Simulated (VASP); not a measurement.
Write the native input for VASP 6.6.1 that does the following.

* Task: relaxation of the atoms
* Functional: BLYP
* Dispersion: D4
* Potentials or basis: VASP PAW PBE potentials, release 64 (Al, Ag)
* Cutoff: 520 eV
* k mesh: 7 × 5 × 4
* Occupations: fermi-dirac, width 0.02 eV
* Spin: spin-orbit coupling, no magnetisation
* Further INCAR settings: ALGO = Normal; EDIFF = 1e-06; IBRION = 2; EDIFFG = -0.02; NSW = 60

The structure of AlAg lies in POSCAR:

```
AlAg
1.0
   -3.0024303667      0.0000000000      0.0000000000
    0.0000000000      0.0000000000     -4.5426582460
    0.0000000000     -5.2003619442      0.0000000000
Al Ag
2 2
Direct
    0.5060443200      0.5053506100      0.5039216400
    0.9939556800      0.4946493900      0.9960783600
    0.9989101300      0.9958319400      0.3241522500
    0.5010898600      0.0041680600      0.8425144200
```

The cell comes from a database or a generator and needn't be the stable form of this composition.

The cell isn't the ideal one: a zone-boundary wave of random shape, sigma 0.02 Å; volume scaled by 1.08.

One way to write it, as run:

INCAR

```
SYSTEM = AlAg
AGGAC    = 1.0          
AGGAX    = 1.0          
ALDAC    = 0.0          
ALDAX    = 1.0          
ALGO     = Normal         ! electronic algorithm
EDIFF    = 1E-6           ! SCF threshold, eV
EDIFFG   = -0.02          ! ionic threshold
ENCUT    = 520            ! plane-wave cutoff, eV
GGA      = B5             ! functional
GGA_COMPAT= .False.      
IBRION   = 2              ! ionic algorithm
ISIF     = 2              ! what is computed and relaxed
ISMEAR   = -1             ! smearing method
IVDW     = 13             ! dispersion correction
LASPH    = .True.         ! aspherical terms in the spheres
LCHARG   = .False.        ! write CHGCAR
LMAXMIX  = 4              ! l up to which the mixer works
LNONCOLLINEAR= .True.         ! non-collinear magnetism
LORBIT   = 11             ! projections on sites
LREAL    = .False.        ! projectors in reciprocal space
LSORBIT  = .True.         ! spin-orbit coupling
LWAVE    = .False.        ! write WAVECAR
MAGMOM   = 0 0 0 0 0 0 0 0 0 0 0 0 ! initial moments
NELM     = 80             ! most SCF steps
NSW      = 60             ! ionic steps
PREC     = Accurate       ! precision mode
SIGMA    = 0.02           ! smearing width, eV
VDW_A1   = 0.44488865   
VDW_A2   = 4.0933009    
VDW_S6   = 1.0          
VDW_S8   = 2.34076671
```

KPOINTS

```
k-points
0
Gamma
  7 5 4
  0 0 0
```

Potentials or basis: VASP PAW PBE potentials, release 64 (Al, Ag).

Command:

```sh
$ cat potpaw_PBE.64/Al/POTCAR potpaw_PBE.64/Ag/POTCAR > POTCAR
$ mpirun -np 1 vasp_ncl > vasp.out
```

It gave:

The energy gained by relaxing is 5.0 meV/atom, the ionic steps are 6 and the pressure after relaxing is -5.9 GPa. The largest force after relaxing is 0.020 eV/Å and the valence electrons inside the program's atomic spheres are Al 0.75; Ag 9.90. The dispersion energy per atom is -0.816 eV.

Caveat: the PAW data sets were made with another functional, which shifts forces and pressure a little.

Wall time 30 min on 1 thread of Intel(R) Xeon(R) Platinum 8488C (Sapphire Rapids) (shared host), peak memory 0.67 GiB.
